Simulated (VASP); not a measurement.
# Tl3C in VASP: single point with PBEsol

Aim: the single point of Tl3C with PBEsol.

All numbers are computed with VASP 6.6.1; they aren't measurements. Logs are shortened: lines on timing, memory, paths and dates and some standing lists are left out, and cuts for length are marked.

**1. The cell of the first run**

The cell holds a slab with vacuum, 4 atoms: a = 3.335 Å, b = 3.335 Å, c = 24.446 Å, α = 90.00°, β = 90.00°, γ = 109.47°.

**2. Single point, PBEsol**

Input file INCAR:

```
ALGO = Normal
DIPOL = 0.5 0.5 0.507
EDIFF = 1E-6
ENCUT = 520
GGA = PS
IDIPOL = 3
ISIF = 2
ISMEAR = 0
LASPH = True
LCHARG = False
LDIPOL = True
LREAL = False
LWAVE = False
NBANDS = 30
NELM = 100
PREC = Accurate
SIGMA = 0.1
```

Input file KPOINTS:

```
k-points
0
Gamma
  9 9 1
```

Input file POSCAR:

```
Tl3C
1.0
    3.3348130646      0.0000000000      0.0000000000
   -1.1116043549      3.1440919093      0.0000000000
    0.0000000000      0.0000000000     24.4457269306
Tl C
3 1
Direct
    0.5000000000      0.5000000000      0.3477090301
    0.0000000000      0.0000000000      0.4590930553
    0.5000000000      0.5000000000      0.5704770805
    0.5000000000      0.7500000000      0.6517942167
```

Potentials or basis: VASP PAW PBE potentials, release 64 (Tl_d, C).

Launch:

```sh
$ cat potpaw_PBE.64/Tl_d/POTCAR potpaw_PBE.64/C/POTCAR > POTCAR
$ mpirun -np 1 vasp_std > vasp.out
```

OUTCAR:

```text
EDIFF = 1E-6
   ENCUT = 520
   GGA = PS
   ISIF = 2
   ISMEAR = 0
   LASPH = True
   LREAL = False
   NELM = 100
   PREC = Accurate

 ion  position               nearest neighbor table
   1  0.500  0.500  0.348-   2 3.33   2 3.33   2 3.85   2 3.85
   2  0.000  0.000  0.459-   3 3.33   3 3.33   1 3.33   1 3.33   3 3.85   3 3.85   1 3.85   1 3.85

   3  0.500  0.500  0.570-   4 2.16   2 3.33   2 3.33   2 3.85   2 3.85
   4  0.500  0.750  0.652-   3 2.16

  LATTYP: Found a base centered orthorhombic cell.
 ALAT       =     3.8507104411
 B/A-ratio  =     1.4142135624
 C/A-ratio  =     6.3483679972

  Lattice vectors:

 A1 = (   3.3348130646,   0.0000000000,   0.0000000000)
 A2 = (  -1.1116043549,   3.1440919093,   0.0000000000)
 A3 = (   0.0000000000,   0.0000000000,  24.4457269306)

Analysis of symmetry for initial positions (statically):
=====================================================================
 Subroutine PRICEL returns:
 Original cell was already a primitive cell.

 Routine SETGRP: Setting up the symmetry group for a
 base centered orthorhombic supercell.

 Subroutine GETGRP returns: Found  1 space group operations
 (whereof  1 operations were pure point group operations)
 out of a pool of  8 trial point group operations.

The static configuration has the point symmetry C_1 .

Analysis of symmetry for dynamics (positions and initial velocities):
=====================================================================
 Subroutine PRICEL returns:
 Original cell was already a primitive cell.

 Routine SETGRP: Setting up the symmetry group for a
 base centered orthorhombic supercell.

 Subroutine GETGRP returns: Found  1 space group operations
 (whereof  1 operations were pure point group operations)
 out of a pool of  8 trial point group operations.

The dynamic configuration has the point symmetry C_1 .

 Subroutine INISYM returns: Found  1 space group operations
 (whereof  1 operations are pure point group operations),
 and found     1 'primitive' translations

----------------------------------------------------------------------------------------

                                     Primitive cell

  volume of cell :     256.3124

  direct lattice vectors                    reciprocal lattice vectors
     3.334813065  0.000000000  0.000000000     0.299866883  0.106018953  0.000000000
    -1.111604355  3.144091909  0.000000000     0.000000000  0.318056860  0.000000000
     0.000000000  0.000000000 24.445726931     0.000000000  0.000000000  0.040906945

  length of vectors
     3.334813065  3.334813065 24.445726931     0.318056860  0.318056860  0.040906945

  position of ions in fractional coordinates (direct lattice)
     0.500000000  0.500000000  0.347709030
     0.000000000  0.000000000  0.459093055
     0.500000000  0.500000000  0.570477080
     0.500000000  0.750000000  0.651794217

  ion indices of the primitive-cell ions
   primitive index   ion index
                 1           1
                 2           2
                 3           3
                 4           4

----------------------------------------------------------------------------------------

 KPOINTS: k-points

Automatic generation of k-mesh.
 Grid dimensions read from file:
 generate k-points for:    9    9    1

 Generating k-lattice:

  Cartesian coordinates                     Fractional coordinates (reciprocal lattice)
     0.033318543  0.011779884  0.000000000     0.111111111  0.000000000  0.000000000
     0.000000000  0.035339651  0.000000000     0.000000000  0.111111111  0.000000000
     0.000000000  0.000000000  0.040906945     0.000000000  0.000000000  1.000000000

  Length of vectors
     0.035339651  0.035339651  0.040906945

  Shift w.r.t. Gamma in fractional coordinates (k-lattice)
     0.000000000  0.000000000  0.000000000

 Subroutine IBZKPT returns following result:
 ===========================================

 Found     41 irreducible k-points:

 Following reciprocal coordinates:
            Coordinates               Weight
  0.000000  0.000000  0.000000      1.000000
  0.111111  0.000000  0.000000      2.000000
  0.000000  0.111111  0.000000      2.000000
  0.222222  0.000000  0.000000      2.000000
  0.000000  0.222222  0.000000      2.000000
  0.333333  0.000000  0.000000      2.000000
[... 16 lines left out ...]
 -0.111111  0.111111  0.000000      2.000000
  0.222222  0.222222  0.000000      2.000000
 [... further k-points ...]
   k-points           NKPTS =     41   k-points in BZ     NKDIM =     41   number of bands    NBANDS=     30
   number of dos      NEDOS =    301   number of ions     NIONS =      4
   total plane-waves  NPLWV = 150528
   dimension x,y,z NGX =    28 NGY =   28 NGZ =  192
   dimension x,y,z NGXF=    56 NGYF=   56 NGZF=  384
   ions per type =               3   1
   NGX,Y,Z   is equivalent  to a cutoff of  13.96, 13.96, 13.06 a.u.
   NGXF,Y,Z  is equivalent  to a cutoff of  27.92, 27.92, 26.11 a.u.
 SYSTEM =  unknown system
   PREC   = accura    normal or accurate (medium, high low for compatibility)
   ISTART =      0    job   : 0-new  1-cont  2-samecut
   ICHARG =      2    charge: 1-file 2-atom 10-const
   ISPIN  =      1    spin polarized calculation?
   LNONCOLLINEAR =      F non collinear calculations
   LSORBIT =      F    spin-orbit coupling
   LASPH  =      T    aspherical Exc in radial PAW
   ENCUT  =  520.0 eV  38.22 Ry    6.18 a.u.   6.20  6.20 45.45*2*pi/ulx,y,z
   NELM   =    100;   NELMIN=  2; NELMDL= -5     # of ELM steps
   EDIFF  = 0.1E-05   stopping-criterion for ELM
   LREAL  =      F    real-space projection
   EDIFFG = 0.1E-04   stopping-criterion for IOM
   NSW    =      0    number of steps for IOM
   IBRION =     -1    ionic relax: 0-MD 1-quasi-New 2-CG
   NFREE  =      0    steps in history (QN), initial steepest desc. (CG)
   ISIF   =      2    stress and relaxation
   ISYM   =      2    0-nonsym 1-usesym 2-fastsym
   POTIM  = 0.5000    time-step for ionic-motion
   TEBEG  =    0.0;   TEEND  =   0.0 temperature during run
   PSTRESS=    0.0 pullay stress
   NELECT =      43.0000    total number of electrons
   NUPDOWN=      -1.0000    fix difference up-down
   EMIN   =  10.00;   EMAX   =-10.00  energy-range for DOS
   EFERMI =   0.00;   METHOD = LEGACY
   ISMEAR =     0;   SIGMA  =   0.10  broadening in eV -4-tet -1-fermi 0-gaus
   EFERMI_NEDOS =   21; number of points for ismear=-14 and -15
   IALGO  =     38    algorithm
   IMIX   =      4    mixing-type and parameters
     AMIX     =   0.40;   BMIX     =  1.00
     AMIX_MAG =   1.60;   BMIX_MAG =  1.00
  volume/ion in A,a.u.               =      64.08       432.42
  Fermi-wavevector in a.u.,A,eV,Ry     =   0.902903  1.706239 11.091929  0.815234
  Thomas-Fermi vector in A             =   2.026163
   LORBIT       =      0    0 simple, 1 ext, 2 COOP (PROOUT), +10 PAW based schemes
   GGA     = PS    functional components
   LHFCALC =     F    Hartree Fock is set to
   AEXX    =    0.0000 exact exchange contribution
   IVDW    =     0    specifies the selected vdW correction
   LEPSILON=     F    determine dielectric tensor
   LRPA    =     F    only Hartree local field effects (RPA)
 non-spin polarized calculation
 Gauss-broadening in eV      SIGMA  =   0.10
  energy-cutoff  :      520.00
  volume of cell :      256.31
 maximum number of plane-waves:      6931
 NGX is ok and might be reduce to    28
   NGX = 13   NGY = 13   NGZ = 91

 number of electron      43.0000001 magnetization

 dipolmoment           0.000000      0.000000      0.177921 electrons x Angstroem

 Free energy of the ion-electron system (eV)
  ---------------------------------------------------
  ext. energy  EPLUGINS =         0.00000000
  ---------------------------------------------------
  free energy    TOTEN  =       -10.58470453 eV

  energy without entropy =      -10.56631984  energy(sigma->0) =      -10.57551218

 E-fermi :  -0.8929     XC(G=0):  -4.5638

 val. band max:       -0.9041902819   @ k =   0.3333   0.2222   0.0000
 cond. band min:      -0.8698915673   @ k =  -0.4444   0.4444   0.0000
 fundamental gap:      0.0342987146
 Fermi energy:        -0.8928502764

 k-point     1 :       0.0000    0.0000    0.0000
  band No.  band energies     occupation
      1     -13.1343      2.00000
      2     -12.7911      2.00000
      3     -12.7586      2.00000
      4     -12.6639      2.00000
      5     -12.6013      2.00000
      6     -12.5581      2.00000
[... 22 lines left out ...]
     29       5.7377      0.00000
     30       6.5713      0.00000

 k-point     2 :       0.1111    0.0000    0.0000
  band No.  band energies     occupation
      1     -13.1179      2.00000
      2     -12.7772      2.00000
      3     -12.7098      2.00000
      4     -12.6552      2.00000
      5     -12.5717      2.00000
      6     -12.5476      2.00000
[... 22 lines left out ...]
     29       5.6762      0.00000
     30       5.9649      0.00000

 k-point     3 :       0.0000    0.1111    0.0000
  band No.  band energies     occupation
      1     -13.1346      2.00000
      2     -12.7796      2.00000
      3     -12.7081      2.00000
      4     -12.6433      2.00000
      5     -12.5782      2.00000
      6     -12.5279      2.00000
[... 22 lines left out ...]
     29       5.7021      0.00000
     30       6.0969      0.00000

 k-point     4 :       0.2222    0.0000    0.0000
  band No.  band energies     occupation
      1     -13.0801      2.00000
      2     -12.7795      2.00000
      3     -12.6679      2.00000
      4     -12.6131      2.00000
      5     -12.5743      2.00000
      6     -12.5241      2.00000
[... 616 lines left out ...]
     29       5.3168      0.00000
     30       6.1574      0.00000

 k-point    23 :      -0.1111    0.1111    0.0000
  band No.  band energies     occupation
      1     -13.1200      2.00000
      2     -12.7071      2.00000
      3     -12.6998      2.00000
      4     -12.5826      2.00000
      5     -12.5599      2.00000
      6     -12.5231      2.00000
[... 22 lines left out ...]
     29       5.7426      0.00000
     30       5.8775      0.00000

 k-point    24 :       0.2222    0.2222    0.0000
  band No.  band energies     occupation
      1     -13.0920      2.00000
      2     -12.6476      2.00000
      3     -12.6047      2.00000
      4     -12.5961      2.00000
      5     -12.5046      2.00000
      6     -12.4320      2.00000
[... 22 lines left out ...]
     29       3.9122      0.00000
     30       4.3022      0.00000

 [... further k-points ...]

------------------------ aborting loop because EDIFF is reached ----------------------------------------

 vacuum level on the upper side and lower side of the slab       (xc-potential included)         1.355        -1.608

  FORCE on cell =-STRESS in cart. coord.  units (eV):
  Direction    XX          YY          ZZ          XY          YZ          ZX
  --------------------------------------------------------------------------------------
  -------------------------------------------------------------------------------------
  Total       -1.5907744     -1.3987267     -0.8702642     -0.3027786      0.4666271     -0.3510041
  in kB       -9.9437339     -8.7432676     -5.4399137     -1.8926314      2.9168283     -2.1940833
  external PRESSURE =      -8.0423050 kB  Pullay stress =       0.0000000 kB

 VOLUME and BASIS-vectors are now :
 -----------------------------------------------------------------------------
  energy-cutoff  :      520.00
  volume of cell :      256.31
      direct lattice vectors                 reciprocal lattice vectors
     3.334813065  0.000000000  0.000000000     0.299866883  0.106018953  0.000000000
    -1.111604355  3.144091909  0.000000000     0.000000000  0.318056860  0.000000000
     0.000000000  0.000000000 24.445726931     0.000000000  0.000000000  0.040906945

 POSITION                                       TOTAL-FORCE (eV/Angst)
 -----------------------------------------------------------------------------------
      1.11160      1.57205      8.50000        -0.001217      0.047774      0.082325
      0.00000      0.00000     11.22286        -0.004826      0.041598      0.140709
      1.11160      1.57205     13.94573         0.192523     -0.511849     -0.222944
      0.83370      2.35807     15.93358        -0.186480      0.422477     -0.000090
 -----------------------------------------------------------------------------------
    total drift:                                0.000027     -0.000062     -0.000138

  FREE ENERGIE OF THE ION-ELECTRON SYSTEM (eV)
  ---------------------------------------------------
  free  energy   TOTEN  =       -10.5847045266 eV

  energy  without entropy=      -10.5663198399  energy(sigma->0) =      -10.57551218

 vacuum level on the upper side and lower side of the slab         5.501         2.520
```

Run time: 4.5 min. Hardware: 1 thread of Intel Xeon 6975P-C (Granite Rapids), shared host; peak memory 0.53 GiB.

Results:

| Property | Result |
| --- | --- |
| Free energy | -10.5847 eV |
| Largest force | 0.591 eV/Å |
| Band gap on the k mesh | zero (an odd number of electrons rules out a gap without spin polarisation) |

Forces on the atoms (eV/Å):
```
Tl  -0.001  0.048  0.082
Tl  -0.005  0.042  0.141
Tl   0.193 -0.512 -0.223
C   -0.186  0.422  0.000
```

Levels at points of the mesh, in eV from the Fermi level:
```csv
k point,band 19,band 20,band 21,band 22,band 23,band 24,band 25,band 26
"(0.00, 0.00, 0.00)",-5.47,-1.76,0.38,1.11,1.42,2.92,3.98,5.13
```

Caveat: the PAW data sets were made with another functional, which shifts forces and pressure a little; spin-orbit coupling is left out, which moves the levels of the heavy elements.

The gap in the log of VASP goes by the Fermi energy; the results here count the filled bands.